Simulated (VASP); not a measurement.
# CsNa3 (Fm-3m) in VASP: single point with PBEsol+D4

Aim: the single point of CsNa3 with PBEsol+D4.

Everything below comes from runs of VASP 6.6.1. Logs are shortened: lines on timing, memory, paths and dates and some standing lists are left out, and cuts for length are marked.

## (1) The cell of the first run

The structure is cubic, space group Fm-3m (No. 225). Conventional cell: a = 9.462 Å, b = 9.462 Å, c = 9.462 Å, α = 90.00°, β = 90.00°, γ = 90.00°. Cs (site symmetry m-3m) has 14 Na at 4.10 to 4.73 Å within 5.4 Å. Na (site symmetry -43m) has 4 Cs at 4.10 Å and 10 Na at 4.10 to 4.73 Å within 5.4 Å. Within 5.4 Å of Na (site symmetry m-3m) lie 8 Na at 4.10 Å and 6 Cs at 4.73 Å.

## (2) Single point, PBEsol+D4

Contents of INCAR:

```
  PREC = Accurate
  ENCUT = 520
  EDIFF = 1E-6
  ISMEAR = -1
  SIGMA = 0.15
  LREAL = F
  LASPH = T
  NELM = 60
  ALGO = Normal
  ISIF = 2
  LWAVE = F
  LCHARG = F
  GGA = PS
  IVDW = 13
  NBANDS = 23
```

Contents of KPOINTS:

```
Automatic mesh
0
Gamma
  4 4 4
```

Contents of POSCAR:

```
CsNa3
1.0
    0.0000000000      4.7311220000      4.7311220000
    4.7311220000      0.0000000000      4.7311220000
    4.7311220000      4.7311220000      0.0000000000
Cs Na
1 3
Direct
    0.0000000000      0.0000000000      0.0000000000
    0.2500000000      0.2500000000      0.2500000000
    0.7500000000      0.7500000000      0.7500000000
    0.5000000000      0.5000000000      0.5000000000
```

Potentials or basis: VASP PAW PBE potentials, release 64 (Cs_sv, Na_pv).

The run is started by

```sh
$ cat potpaw_PBE.64/Cs_sv/POTCAR potpaw_PBE.64/Na_pv/POTCAR > POTCAR
$ mpirun -np 1 vasp_std > vasp.out
```

OUTCAR:

```text
PREC = Accurate
   ENCUT = 520
   EDIFF = 1E-6
   ISMEAR = -1
   LREAL = F
   LASPH = T
   NELM = 60
   ISIF = 2
   GGA = PS
   IVDW = 13

 ion  position               nearest neighbor table
   1  0.000  0.000  0.000-
   2  0.250  0.250  0.250-
   3  0.750  0.750  0.750-
   4  0.500  0.500  0.500-

  LATTYP: Found a face centered cubic cell.
 ALAT       =     9.4622440000

  Lattice vectors:

 A1 = (   0.0000000000,   4.7311220000,   4.7311220000)
 A2 = (   4.7311220000,   0.0000000000,   4.7311220000)
 A3 = (   4.7311220000,   4.7311220000,   0.0000000000)

Analysis of symmetry for initial positions (statically):
=====================================================================
 Subroutine PRICEL returns:
 Original cell was already a primitive cell.

 Routine SETGRP: Setting up the symmetry group for a
 face centered cubic supercell.

 Subroutine GETGRP returns: Found 48 space group operations
[... 9 lines left out ...]

 Routine SETGRP: Setting up the symmetry group for a
 face centered cubic supercell.

 Subroutine GETGRP returns: Found 48 space group operations
[... 11 lines left out ...]
                                     Primitive cell

  volume of cell :     211.7983

  direct lattice vectors                    reciprocal lattice vectors
     0.000000000  4.731122000  4.731122000    -0.105683176  0.105683176  0.105683176
     4.731122000  0.000000000  4.731122000     0.105683176 -0.105683176  0.105683176
     4.731122000  4.731122000  0.000000000     0.105683176  0.105683176 -0.105683176

  length of vectors
     6.690816898  6.690816898  6.690816898     0.183048631  0.183048631  0.183048631

  position of ions in fractional coordinates (direct lattice)
     0.000000000  0.000000000  0.000000000
     0.250000000  0.250000000  0.250000000
     0.750000000  0.750000000  0.750000000
     0.500000000  0.500000000  0.500000000

  ion indices of the primitive-cell ions
   primitive index   ion index
                 1           1
                 2           2
                 3           3
                 4           4

----------------------------------------------------------------------------------------

 KPOINTS: Automatic mesh

Automatic generation of k-mesh.
 Grid dimensions read from file:
 generate k-points for:    4    4    4

 Generating k-lattice:

  Cartesian coordinates                     Fractional coordinates (reciprocal lattice)
    -0.026420794  0.026420794  0.026420794     0.250000000  0.000000000  0.000000000
     0.026420794 -0.026420794  0.026420794     0.000000000  0.250000000  0.000000000
     0.026420794  0.026420794 -0.026420794     0.000000000  0.000000000  0.250000000

  Length of vectors
     0.045762158  0.045762158  0.045762158

  Shift w.r.t. Gamma in fractional coordinates (k-lattice)
     0.000000000  0.000000000  0.000000000

 Subroutine IBZKPT returns following result:
 ===========================================

 Found      8 irreducible k-points:

 Following reciprocal coordinates:
            Coordinates               Weight
  0.000000  0.000000  0.000000      1.000000
  0.250000  0.000000  0.000000      8.000000
  0.500000  0.000000  0.000000      4.000000
  0.250000  0.250000  0.000000      6.000000
  0.500000  0.250000  0.000000     24.000000
 -0.250000  0.250000  0.000000     12.000000
  0.500000  0.500000  0.000000      3.000000
 -0.250000  0.500000  0.250000      6.000000
   k-points           NKPTS =      8   k-points in BZ     NKDIM =      8   number of bands    NBANDS=     23
   number of dos      NEDOS =    301   number of ions     NIONS =      4
   total plane-waves  NPLWV = 125000
   dimension x,y,z NGX =    50 NGY =   50 NGZ =   50
   dimension x,y,z NGXF=   100 NGYF=  100 NGZF=  100
   ions per type =               1   3
   NGX,Y,Z   is equivalent  to a cutoff of  12.42, 12.42, 12.42 a.u.
   NGXF,Y,Z  is equivalent  to a cutoff of  24.85, 24.85, 24.85 a.u.
 SYSTEM =  unknown system
   PREC   = accura    normal or accurate (medium, high low for compatibility)
   ISTART =      0    job   : 0-new  1-cont  2-samecut
   ICHARG =      2    charge: 1-file 2-atom 10-const
   ISPIN  =      1    spin polarized calculation?
   LNONCOLLINEAR =      F non collinear calculations
   LSORBIT =      F    spin-orbit coupling
   LASPH  =      T    aspherical Exc in radial PAW
   ENCUT  =  520.0 eV  38.22 Ry    6.18 a.u.  12.44 12.44 12.44*2*pi/ulx,y,z
   NELM   =     60;   NELMIN=  2; NELMDL= -5     # of ELM steps
   EDIFF  = 0.1E-05   stopping-criterion for ELM
   LREAL  =      F    real-space projection
   EDIFFG = 0.1E-04   stopping-criterion for IOM
   NSW    =      0    number of steps for IOM
   IBRION =     -1    ionic relax: 0-MD 1-quasi-New 2-CG
   NFREE  =      0    steps in history (QN), initial steepest desc. (CG)
   ISIF   =      2    stress and relaxation
   ISYM   =      2    0-nonsym 1-usesym 2-fastsym
   POTIM  = 0.5000    time-step for ionic-motion
   TEBEG  =    0.0;   TEEND  =   0.0 temperature during run
   PSTRESS=    0.0 pullay stress
   NELECT =      30.0000    total number of electrons
   NUPDOWN=      -1.0000    fix difference up-down
   EMIN   =  10.00;   EMAX   =-10.00  energy-range for DOS
   EFERMI =   0.00;   METHOD = LEGACY
   ISMEAR =    -1;   SIGMA  =   0.15  broadening in eV -4-tet -1-fermi 0-gaus
   EFERMI_NEDOS =   21; number of points for ismear=-14 and -15
   IALGO  =     38    algorithm
   IMIX   =      4    mixing-type and parameters
     AMIX     =   0.40;   BMIX     =  1.00
     AMIX_MAG =   1.60;   BMIX_MAG =  1.00
  volume/ion in A,a.u.               =      52.95       357.32
  Fermi-wavevector in a.u.,A,eV,Ry     =   0.853377  1.612649  9.908482  0.728253
  Thomas-Fermi vector in A             =   1.969810
   LORBIT       =      0    0 simple, 1 ext, 2 COOP (PROOUT), +10 PAW based schemes
   GGA     = PS    functional components
   LHFCALC =     F    Hartree Fock is set to
   AEXX    =    0.0000 exact exchange contribution
   IVDW    =    13    specifies the selected vdW correction
   LEPSILON=     F    determine dielectric tensor
   LRPA    =     F    only Hartree local field effects (RPA)
 non-spin polarized calculation
  energy-cutoff  :      520.00
  volume of cell :      211.80
 maximum number of plane-waves:      5769
 NGX is ok and might be reduce to    50
   NGX = 25   NGY = 25   NGZ = 25

 number of electron      29.9999982 magnetization

 Free energy of the ion-electron system (eV)
  ---------------------------------------------------
  ext. energy  EPLUGINS =         0.00000000
  ---------------------------------------------------
  free energy    TOTEN  =        -4.98291526 eV

  energy without entropy =       -4.75866418  energy(sigma->0) =       -4.87078972

 E-fermi :   0.2949     XC(G=0):  -6.2397

 val. band max:        0.1915056335   @ k =  -0.2500   0.2500   0.0000
 cond. band min:       0.3534812671   @ k =  -0.2500   0.2500   0.0000
 fundamental gap:      0.1619756336
 Fermi energy:         0.2948892567

 k-point     1 :       0.0000    0.0000    0.0000
  band No.  band energies     occupation
      1     -24.7510      2.00000
      2     -24.7510      2.00000
      3     -24.7510      2.00000
      4     -24.7501      2.00000
      5     -24.7501      2.00000
      6     -24.7501      2.00000
      7     -24.5725      2.00000
      8     -24.5725      2.00000
      9     -24.5725      2.00000
     10     -22.8723      2.00000
     11      -9.7001      2.00000
     12      -9.7001      2.00000
     13      -9.7001      2.00000
     14      -2.2235      2.00000
     15       1.5407      0.00049
     16       1.5407      0.00049
     17       1.5407      0.00049
     18       2.6907      0.00000
     19       2.6907      0.00000
     20       2.8600      0.00000
     21       2.9348      0.00000
     22       2.9349      0.00000
     23       2.9349      0.00000

 k-point     2 :       0.2500    0.0000    0.0000
  band No.  band energies     occupation
      1     -24.7509      2.00000
      2     -24.7509      2.00000
      3     -24.7509      2.00000
      4     -24.7502      2.00000
      5     -24.7502      2.00000
      6     -24.7502      2.00000
      7     -24.5726      2.00000
      8     -24.5725      2.00000
      9     -24.5725      2.00000
     10     -22.8720      2.00000
     11      -9.7125      2.00000
     12      -9.7018      2.00000
     13      -9.7018      2.00000
     14      -1.8489      2.00000
     15       0.4963      0.41403
     16       1.5169      0.00058
     17       1.5169      0.00058
     18       2.3140      0.00000
     19       2.3140      0.00000
     20       2.3966      0.00000
     21       3.7537      0.00000
     22       3.8310      0.00000
     23       3.8311      0.00000

 k-point     3 :       0.5000    0.0000    0.0000
  band No.  band energies     occupation
      1     -24.7507      2.00000
      2     -24.7506      2.00000
      3     -24.7506      2.00000
      4     -24.7505      2.00000
      5     -24.7505      2.00000
      6     -24.7505      2.00000
      7     -24.5726      2.00000
      8     -24.5725      2.00000
      9     -24.5725      2.00000
     10     -22.8718      2.00000
     11      -9.7247      2.00000
     12      -9.7035      2.00000
     13      -9.7035      2.00000
     14      -0.8837      1.99923
     15      -0.8048      1.99869
     16       1.3531      0.00172
     17       1.3531      0.00172
     18       2.4069      0.00000
     19       2.7201      0.00000
     20       2.8332      0.00000
     21       2.8332      0.00000
     22       3.3584      0.00000
     23       3.3584      0.00000

 k-point     4 :       0.2500    0.2500    0.0000
  band No.  band energies     occupation
      1     -24.7511      2.00000
      2     -24.7511      2.00000
      3     -24.7507      2.00000
      4     -24.7504      2.00000
      5     -24.7500      2.00000
      6     -24.7500      2.00000
      7     -24.5726      2.00000
      8     -24.5725      2.00000
      9     -24.5725      2.00000
     10     -22.8720      2.00000
     11      -9.7123      2.00000
     12      -9.7044      2.00000
     13      -9.7044      2.00000
     14      -1.7281      2.00000
     15       0.8023      0.06566
     16       1.0388      0.01393
     17       1.3870      0.00138
     18       1.3870      0.00138
     19       2.8217      0.00000
     20       3.0158      0.00000
     21       3.6798      0.00000
     22       3.6798      0.00000
     23       4.3509      0.00000

 k-point     5 :       0.5000    0.2500    0.0000
  band No.  band energies     occupation
      1     -24.7512      2.00000
      2     -24.7510      2.00000
      3     -24.7510      2.00000
      4     -24.7501      2.00000
      5     -24.7501      2.00000
      6     -24.7500      2.00000
      7     -24.5726      2.00000
      8     -24.5725      2.00000
      9     -24.5725      2.00000
     10     -22.8717      2.00000
     11      -9.7205      2.00000
     12      -9.7098      2.00000
     13      -9.7061      2.00000
     14      -0.9472      1.99949
     15      -0.1850      1.92160
     16       0.4846      0.44042
     17       1.3497      0.00176
     18       1.4947      0.00067
     19       2.9145      0.00000
     20       3.1378      0.00000
     21       3.4980      0.00000
     22       3.7166      0.00000
     23       3.8532      0.00000

 k-point     6 :      -0.2500    0.2500    0.0000
  band No.  band energies     occupation
      1     -24.7512      2.00000
      2     -24.7506      2.00000
      3     -24.7506      2.00000
      4     -24.7505      2.00000
      5     -24.7505      2.00000
      6     -24.7499      2.00000
      7     -24.5726      2.00000
      8     -24.5725      2.00000
      9     -24.5725      2.00000
     10     -22.8718      2.00000
     11      -9.7177      2.00000
     12      -9.7103      2.00000
     13      -9.7035      2.00000
     14      -1.2670      1.99994
     15       0.1915      1.33159
     16       0.3535      0.80714
     17       1.5050      0.00063
     18       2.1320      0.00001
     19       2.2521      0.00000
     20       3.2980      0.00000
     21       3.4213      0.00000
     22       3.8507      0.00000
     23       3.9797      0.00000

 k-point     7 :       0.5000    0.5000    0.0000
  band No.  band energies     occupation
      1     -24.7514      2.00000
      2     -24.7512      2.00000
      3     -24.7512      2.00000
      4     -24.7499      2.00000
      5     -24.7499      2.00000
      6     -24.7498      2.00000
      7     -24.5726      2.00000
      8     -24.5725      2.00000
      9     -24.5725      2.00000
     10     -22.8716      2.00000
     11      -9.7237      2.00000
     12      -9.7087      2.00000
     13      -9.7087      2.00000
     14      -0.5899      1.99453
     15      -0.3243      1.96828
     16       0.4140      0.62268
     17       1.3556      0.00170
     18       1.3556      0.00170
     19       1.8780      0.00005
     20       3.5520      0.00000
     21       3.5608      0.00000
     22       3.5608      0.00000
     23       5.3578      0.00000

 k-point     8 :      -0.2500    0.5000    0.2500
  band No.  band energies     occupation
      1     -24.7514      2.00000
      2     -24.7512      2.00000
      3     -24.7506      2.00000
      4     -24.7506      2.00000
      5     -24.7499      2.00000
      6     -24.7499      2.00000
      7     -24.5726      2.00000
      8     -24.5726      2.00000
      9     -24.5725      2.00000
     10     -22.8716      2.00000
     11      -9.7162      2.00000
     12      -9.7162      2.00000
     13      -9.7089      2.00000
     14      -0.3096      1.96507
     15      -0.0828      1.85081
     16      -0.0828      1.85081
     17       0.3986      0.66731
     18       2.4641      0.00000
     19       2.4641      0.00000
     20       2.8741      0.00000
     21       3.5785      0.00000
     22       3.7381      0.00000
     23       4.9423      0.00000

------------------------ aborting loop because EDIFF is reached ----------------------------------------

  DFT-D4 for vdW energy calculation

  Edisp (eV):   -0.05053

  FORCE on cell =-STRESS in cart. coord.  units (eV):
  Direction    XX          YY          ZZ          XY          YZ          ZX
  --------------------------------------------------------------------------------------
  -------------------------------------------------------------------------------------
  Total      -0.20960    -0.20960    -0.20960     0.00000     0.00000    -0.00000
  in kB      -1.58556    -1.58556    -1.58556     0.00000     0.00000    -0.00000
  external pressure =       -1.59 kB  Pullay stress =        0.00 kB

 VOLUME and BASIS-vectors are now :
 -----------------------------------------------------------------------------
  energy-cutoff  :      520.00
  volume of cell :      211.80
      direct lattice vectors                 reciprocal lattice vectors
     0.000000000  4.731122000  4.731122000    -0.105683176  0.105683176  0.105683176
     4.731122000  0.000000000  4.731122000     0.105683176 -0.105683176  0.105683176
     4.731122000  4.731122000  0.000000000     0.105683176  0.105683176 -0.105683176

 POSITION                                       TOTAL-FORCE (eV/Angst)
 -----------------------------------------------------------------------------------
      0.00000      0.00000      0.00000        -0.000000     -0.000000     -0.000000
      2.36556      2.36556      2.36556         0.000000      0.000000      0.000000
      7.09668      7.09668      7.09668        -0.000000     -0.000000      0.000000
      4.73112      4.73112      4.73112        -0.000000     -0.000000     -0.000000
 -----------------------------------------------------------------------------------
    total drift:                               -0.000000     -0.000000     -0.000000

  FREE ENERGIE OF THE ION-ELECTRON SYSTEM (eV)
  ---------------------------------------------------
  free  energy   TOTEN  =        -5.0334443380 eV

  energy  without entropy=       -4.8091932563  energy(sigma->0) =       -4.92131880
```

It took 23 s on 1 thread of AMD EPYC 9R45 (Zen 5), shared host; peak memory 0.31 GiB.

What came out:

```
Free energy                : -5.0334 eV
Pressure                   : -0.2 GPa
Band gap on the k mesh     : zero (band 15 reaches 1.54 eV, above the bottom of band 16 at -0.08 eV)
Dispersion energy per atom : -0.013 eV
```

Levels at points of the mesh, in eV from the Fermi level:
| k point | band 13 | band 14 | band 15 | band 16 | band 17 | band 18 |
| --- | --- | --- | --- | --- | --- | --- |
| (0.00, 0.00, 0.00) | -9.99 | -2.52 | 1.25 | 1.25 | 1.25 | 2.40 |
| (0.50, 0.00, 0.00) | -10.00 | -1.18 | -1.10 | 1.06 | 1.06 | 2.11 |
| (0.50, 0.50, 0.00) | -10.00 | -0.88 | -0.62 | 0.12 | 1.06 | 1.06 |

Caveat: the PAW data sets were made with another functional, which shifts forces and pressure a little; spin-orbit coupling is left out, which moves the levels of the heavy elements; pairwise dispersion overbinds metals, which lowers pressure and volume.
